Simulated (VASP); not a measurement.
# Li28F27 (a cell with a defect) in VASP: single point with HSE06

Aim: the single point of Li28F27 (a cell with a defect) with HSE06.

Everything below comes from runs of VASP 6.6.1. Logs are shortened: lines on timing, memory, paths and dates and some standing lists are left out, and cuts for length are marked.

**1. The cell of the first run**

The cell holds a defect, 55 atoms: a = 8.499 Å, b = 8.499 Å, c = 8.499 Å, α = 60.00°, β = 60.00°, γ = 60.00°.

**2. Single point, HSE06**

File POSCAR:

```
Li28F27
1.0
    0.0000000000      6.0098815534      6.0098815534
    6.0098815534      0.0000000000      6.0098815534
    6.0098815534      6.0098815534      0.0000000000
Li F
28 27
Direct
   -0.0013376508      0.0024096529      0.0030605912
   -0.0013183248      0.0024574701      0.3301029166
   -0.0181550568      0.0529105438      0.6498906254
   -0.0012841792      0.3294289494      0.0030894510
    0.0005259206      0.3322295526      0.3328427212
    0.0005793733      0.3320849149      0.6686458387
   -0.0181379918      0.6492980712      0.0535594555
    0.0005702722      0.6680354218      0.3327059436
   -0.0185782151      0.6489121302      0.6494837514
    0.3326203470      0.0001195014      0.0007671063
    0.3349172817      0.0024440410      0.3300839426
    0.3349311017      0.0024431525      0.6667901370
    0.3349345586      0.3294431901      0.0030461365
    0.3350382284      0.3326731328      0.3332612576
    0.3349896756      0.3294500811      0.6668063980
    0.3349484230      0.6661577855      0.0030281364
    0.3349832745      0.6661973591      0.3300495225
    0.3853693275      0.6492848404      0.6499644893
    0.6619488416      0.0024026638      0.0030469484
    0.6651707185      0.0024792708      0.3332986175
    0.6619541234      0.0024544686      0.6668589901
    0.6652112285      0.3326558979      0.0030659027
    0.6652343523      0.3326987969      0.3333050146
    0.6647352543      0.3322281527      0.6686239592
    0.6619751703      0.6662035046      0.0030607267
    0.6647167665      0.6680179704      0.3328444237
    0.6645948040      0.6680558447      0.6686486579
    0.0822806969      0.7498572384      0.7505391918
    0.1655253583      0.1672177305      0.1678428688
    0.1661298834      0.1692799015      0.4994201370
    0.1654842055      0.1672119673      0.8335903449
    0.1661286064      0.4987869680      0.1699202714
    0.1661361277      0.4988117991      0.4994163353
    0.1658476282      0.5006756118      0.8339322055
    0.1654726407      0.8329618707      0.1678527272
    0.1657104583      0.8333584951      0.5013444629
    0.1655441824      0.8330951071      0.8338137107
    0.4993219684      0.1667799416      0.1673947802
    0.4993251914      0.1667909404      0.5007615668
    0.4997004284      0.1672355023      0.8336356228
    0.4993388438      0.5001433359      0.1674006706
    0.5017929242      0.4988824063      0.4994779314
    0.5018211595      0.4988016958      0.8341879928
    0.4996755387      0.8330229271      0.1678721818
    0.5017646347      0.8335671523      0.4994523722
    0.4996774158      0.8329732496      0.8335978820
    0.8326645196      0.1667994474      0.1674098625
    0.8313808964      0.1693075130      0.4994740605
    0.8313359914      0.1692894550      0.8341711557
    0.8314130278      0.4988826272      0.1698826194
    0.8327153167      0.5001582019      0.5007604102
    0.8313455346      0.4988043179      0.8341932884
    0.8313032884      0.8335807157      0.1699229203
    0.8313012914      0.8335923634      0.4994201321
    0.8330272432      0.8333537656      0.8339600863
```

File INCAR.step1:

```
PREC = Accurate
ENCUT = 520
EDIFF = 1E-5
ISMEAR = 0
SIGMA = 0.01
LREAL = Auto
LASPH = T
NELM = 100
ALGO = Normal
ISIF = 2
LWAVE = T
NBANDS = 170
GGA = PE
NELECT = 272.0
LUSENCCL = F
```

File INCAR.step2:

```
PREC = Accurate
ENCUT = 520
EDIFF = 1E-6
ISMEAR = 0
SIGMA = 0.01
LREAL = Auto
LASPH = T
NELM = 100
ALGO = Normal
ISIF = 2
LWAVE = F
LCHARG = T
GGA = PE
LHFCALC = T
HFSCREEN = 0.2079
PRECFOCK = Fast
LELF = T
LVHAR = T
NBANDS = 170
ISTART = 1
NELECT = 272.0
LUSENCCL = F
```

File KPOINTS:

```
Automatic mesh
0
Gamma
  1 1 1
```

Potentials or basis: VASP PAW PBE potentials, release 64 (Li_sv, F).

On the command line:

```bash
> cat potpaw_PBE.64/Li_sv/POTCAR potpaw_PBE.64/F/POTCAR > POTCAR
> cp INCAR.step1 INCAR
> mpirun -np 1 vasp_gam > vasp.out
> cp INCAR.step2 INCAR
> mpirun -np 1 vasp_gam > vasp.out
```

OUTCAR:

```text
PREC = Accurate
   ENCUT = 520
   EDIFF = 1E-6
   ISMEAR = 0
   LREAL = Auto
   LASPH = T
   NELM = 100
   ISIF = 2
   GGA = PE
   LHFCALC = T
   HFSCREEN = 0.2079
   PRECFOCK = Fast
   ISTART = 1
   NELECT = 272.0

 ion  position               nearest neighbor table
   1  0.999  0.002  0.003-  47 1.98  35 1.99  31 1.99  53 2.02  49 2.02  37 2.03
   2  0.999  0.002  0.330-  47 1.98  29 1.99  35 1.99  48 2.02  54 2.02  36 2.03
   3  0.982  0.053  0.650-  30 1.83  49 1.83  48 1.83  28 2.10  37 2.23  36 2.23  55 2.23   6 2.54
                             5 2.54  24 2.54
   4  0.999  0.329  0.003-  47 1.98  29 1.99  31 1.99  50 2.02  52 2.02  34 2.03
   5  0.001  0.332  0.333-  29 1.98  48 2.00  50 2.00  32 2.00  30 2.00  51 2.02   7 2.54   3 2.54
[... 46 lines left out ...]
  42  0.502  0.499  0.499-  18 1.83  26 2.00  24 2.00  23 2.00  15 2.02  17 2.02
  43  0.502  0.499  0.834-  18 1.83  27 2.00  24 2.00  22 2.00  16 2.02  13 2.02
[... 9 lines left out ...]
  53  0.831  0.834  0.170-   7 1.83   8 2.00  26 2.00  20 2.00   1 2.02  19 2.02
  54  0.831  0.834  0.499-   9 1.83  27 2.00  20 2.00   8 2.00   2 2.02  21 2.02
  55  0.833  0.833  0.834-  28 1.73  19 2.03  21 2.03  25 2.03   3 2.23   7 2.23   9 2.24

  LATTYP: Found a face centered cubic cell.
 ALAT       =    12.0197631068

  Lattice vectors:

 A1 = (   0.0000000000,   6.0098815534,   6.0098815534)
 A2 = (   6.0098815534,   0.0000000000,   6.0098815534)
 A3 = (   6.0098815534,   6.0098815534,   0.0000000000)

Analysis of symmetry for initial positions (statically):
=====================================================================
 Subroutine PRICEL returns:
 Original cell was already a primitive cell.

 Routine SETGRP: Setting up the symmetry group for a
 face centered cubic supercell.

 Subroutine GETGRP returns: Found  1 space group operations
 (whereof  1 operations were pure point group operations)
 out of a pool of 48 trial point group operations.

The static configuration has the point symmetry C_1 .

Analysis of symmetry for dynamics (positions and initial velocities):
=====================================================================
 Subroutine PRICEL returns:
 Original cell was already a primitive cell.

 Routine SETGRP: Setting up the symmetry group for a
 face centered cubic supercell.

[... 196 lines left out ...]
   PSTRESS=    0.0 pullay stress
   NELECT =     272.0000    total number of electrons
   NUPDOWN=      -1.0000    fix difference up-down
   EMIN   =  10.00;   EMAX   =-10.00  energy-range for DOS
   EFERMI =   0.00;   METHOD = LEGACY
   ISMEAR =     0;   SIGMA  =   0.01  broadening in eV -4-tet -1-fermi 0-gaus
   EFERMI_NEDOS =   21; number of points for ismear=-14 and -15
   IALGO  =     38    algorithm
   IMIX   =      1    mixing-type and parameters
     AMIX     =   0.40;   BMIX     =  1.00
     AMIX_MAG =   1.60;   BMIX_MAG =  1.00
  volume/ion in A,a.u.               =       7.89        53.27
  Fermi-wavevector in a.u.,A,eV,Ry     =   1.400840  2.647204 26.699432  1.962353
  Thomas-Fermi vector in A             =   2.523761
   LORBIT       =      0    0 simple, 1 ext, 2 COOP (PROOUT), +10 PAW based schemes
   GGA     = PE    functional components
   LHFCALC =     T    Hartree Fock is set to
   PRECFOCK=fast      Normal, Fast or Accurate (Low or Medium for compatibility)
   ENCUT4O =  -1.0   cutoff for four orbital integrals eV
   NKREDX  =     1    reduce k-point grid by
   NKREDY  =     1    reduce k-point grid by
   NKREDZ  =     1    reduce k-point grid by
   AEXX    =    0.2500 exact exchange contribution
   HFSCREEN=    0.2079 screening length (either q_TF or 0.3 A-1)
   HFSCREENC=   0.2079 screening length for correlation (either q_TF or 0.3 A-1)
   ENCUTFOCK=  -1.0 apply spherical cutoff to Coloumb kernel
   IVDW    =     0    specifies the selected vdW correction
   LEPSILON=     F    determine dielectric tensor
   LRPA    =     F    only Hartree local field effects (RPA)
 non-spin polarized calculation
 Gauss-broadening in eV      SIGMA  =   0.01
  energy-cutoff  :      520.00
  volume of cell :      434.14
 maximum number of plane-waves:      5824
 NGX is ok and might be reduce to    64
  NGX = 32; NGY = 32; NGZ = 32

 number of electron     272.0000011 magnetization

 Free energy of the ion-electron system (eV)
  ---------------------------------------------------
  ext. energy  EPLUGINS =         0.00000000
  ---------------------------------------------------
  free energy    TOTEN  =      -312.70083712 eV

  energy without entropy =     -312.70083712  energy(sigma->0) =     -312.70083712

 E-fermi :  -2.4158     XC(G=0):  -8.2385

 val. band max:       -2.5173354919   @ k =   0.0000   0.0000   0.0000
 cond. band min:       9.0083199091   @ k =   0.0000   0.0000   0.0000
 fundamental gap:     11.5256554010
 Fermi energy:        -2.4158492014

 k-point     1 :       0.0000    0.0000    0.0000
  band No.  band energies     occupation
      1     -46.0258      2.00000
      2     -45.8216      2.00000
      3     -45.8168      2.00000
      4     -45.8164      2.00000
      5     -45.7542      2.00000
      6     -45.3673      2.00000
[... 140 lines left out ...]
    147      12.5991      0.00000
    148      12.6003      0.00000
 [bands above 148 left out]

------------------------ aborting loop because EDIFF is reached ----------------------------------------

  FORCE on cell =-STRESS in cart. coord.  units (eV):
  Direction    XX          YY          ZZ          XY          YZ          ZX
  --------------------------------------------------------------------------------------
  -------------------------------------------------------------------------------------
  Total       -0.0210665     -0.0100255     -0.0158414     -0.0668809     -0.0500945     -0.0673519
  in kB       -0.0777456     -0.0369988     -0.0584622     -0.2468228     -0.1848728     -0.2485610
  external PRESSURE =      -0.0577355 kB  Pullay stress =       0.0000000 kB

 VOLUME and BASIS-vectors are now :
 -----------------------------------------------------------------------------
  energy-cutoff  :      520.00
  volume of cell :      434.14
      direct lattice vectors                 reciprocal lattice vectors
     0.000000000  6.009881553  6.009881553    -0.083196315  0.083196315  0.083196315
     6.009881553  0.000000000  6.009881553     0.083196315 -0.083196315  0.083196315
     6.009881553  6.009881553  0.000000000     0.083196315  0.083196315 -0.083196315

 POSITION                                       TOTAL-FORCE (eV/Angst)
 -----------------------------------------------------------------------------------
      0.03288      6.02024      6.01632        -0.000078      0.001140      0.001623
      1.99865      7.98584      6.01673        -0.000869      0.001425      0.002760
      4.22375      9.80654      6.21876        -0.003775     -0.000934     -0.005645
      1.99840      6.02073      7.98199        -0.001379      0.002102      0.001901
      3.99701      2.00351      1.99982        -0.003909     -0.002263     -0.002116
      6.01427      4.02196      1.99927        -0.000729      0.003218      0.002302
[... 47 lines left out ...]
      8.01125      7.99748     10.00581        -0.002153      0.000071     -0.001217
     10.02036     10.01840     10.01475         0.011030     -0.013040     -0.013027
 -----------------------------------------------------------------------------------
    total drift:                                0.032664     -0.002466     -0.005924

  FREE ENERGIE OF THE ION-ELECTRON SYSTEM (eV)
  ---------------------------------------------------
  free  energy   TOTEN  =      -312.7008371156 eV

  energy  without entropy=     -312.7008371156  energy(sigma->0) =     -312.70083712
```

Run time: 6.6 min. Hardware: 1 × NVIDIA H100 80GB with 1 thread of AMD EPYC 7R13 (Zen 3), shared host; peak memory 1.5 GiB.

What came out:

| Property | Result |
| --- | --- |
| Free energy | -312.7008 eV |
| Largest force | 0.028 eV/Å |

Forces in eV/Å, atoms in the order of the input:
```
Li   0.000  0.001  0.002
Li  -0.001  0.001  0.003
Li  -0.004 -0.001 -0.006
Li  -0.001  0.002  0.002
Li  -0.004 -0.002 -0.002
Li  -0.001  0.003  0.002
Li  -0.004 -0.006 -0.002
Li   0.000  0.001  0.004
Li   0.011  0.005  0.005
Li  -0.002 -0.001  0.001
Li  -0.006  0.000  0.000
Li   0.001  0.001  0.002
Li  -0.006  0.002 -0.001
Li   0.000  0.002  0.003
Li   0.001  0.002 -0.001
Li   0.002  0.004  0.001
Li   0.001  0.000  0.001
Li   0.001 -0.006 -0.006
Li  -0.003 -0.003 -0.002
Li   0.002 -0.001  0.001
Li   0.003 -0.002 -0.002
Li   0.003  0.001  0.000
Li   0.002 -0.001  0.000
Li  -0.001 -0.004 -0.002
Li   0.003 -0.001  0.000
Li  -0.001 -0.001 -0.005
Li   0.003 -0.003 -0.001
Li   0.008  0.013  0.017
F   -0.002  0.000 -0.002
F    0.006 -0.001 -0.004
F    0.000  0.000  0.000
F    0.006 -0.006 -0.001
F    0.003 -0.005 -0.004
F   -0.014  0.012 -0.021
F    0.000  0.001  0.000
F   -0.016 -0.019  0.014
F    0.005  0.006  0.008
F   -0.005  0.000  0.000
F    0.002  0.003 -0.003
F   -0.001  0.002  0.001
F    0.003 -0.003  0.003
F    0.008  0.001  0.002
F    0.001 -0.001  0.002
F   -0.002  0.003 -0.001
F   -0.001  0.003 -0.001
F    0.000 -0.001 -0.001
F   -0.001  0.002  0.001
F    0.002  0.006  0.001
F   -0.004  0.001  0.002
F    0.002  0.000  0.006
F   -0.001  0.001 -0.001
F   -0.003 -0.001  0.001
F   -0.004  0.001  0.000
F   -0.002  0.000 -0.001
F    0.011 -0.013 -0.013
```

Levels at points of the mesh, in eV from the Fermi level:
| k point | band 133 | band 134 | band 135 | band 136 | band 137 | band 138 | band 139 | band 140 |
| --- | --- | --- | --- | --- | --- | --- | --- | --- |
| (0.00, 0.00, 0.00) | -0.26 | -0.10 | -0.10 | -0.10 | 11.42 | 12.87 | 12.95 | 12.95 |

Caveat: the k points lie up to 0.91 Å⁻¹ apart, too coarse for converged energies, forces and pressures; the cell carries a net charge on a neutralising background, which shifts energy and pressure; the cell is charged against a uniform background, so pressure and absolute levels hang on convention; the cutoff is under 1.25 times the usual one of these potentials, so pressure, stress and relaxed cells hold a basis-set (Pulay) error; the PAW data sets were made with another functional, which shifts forces and pressure a little.
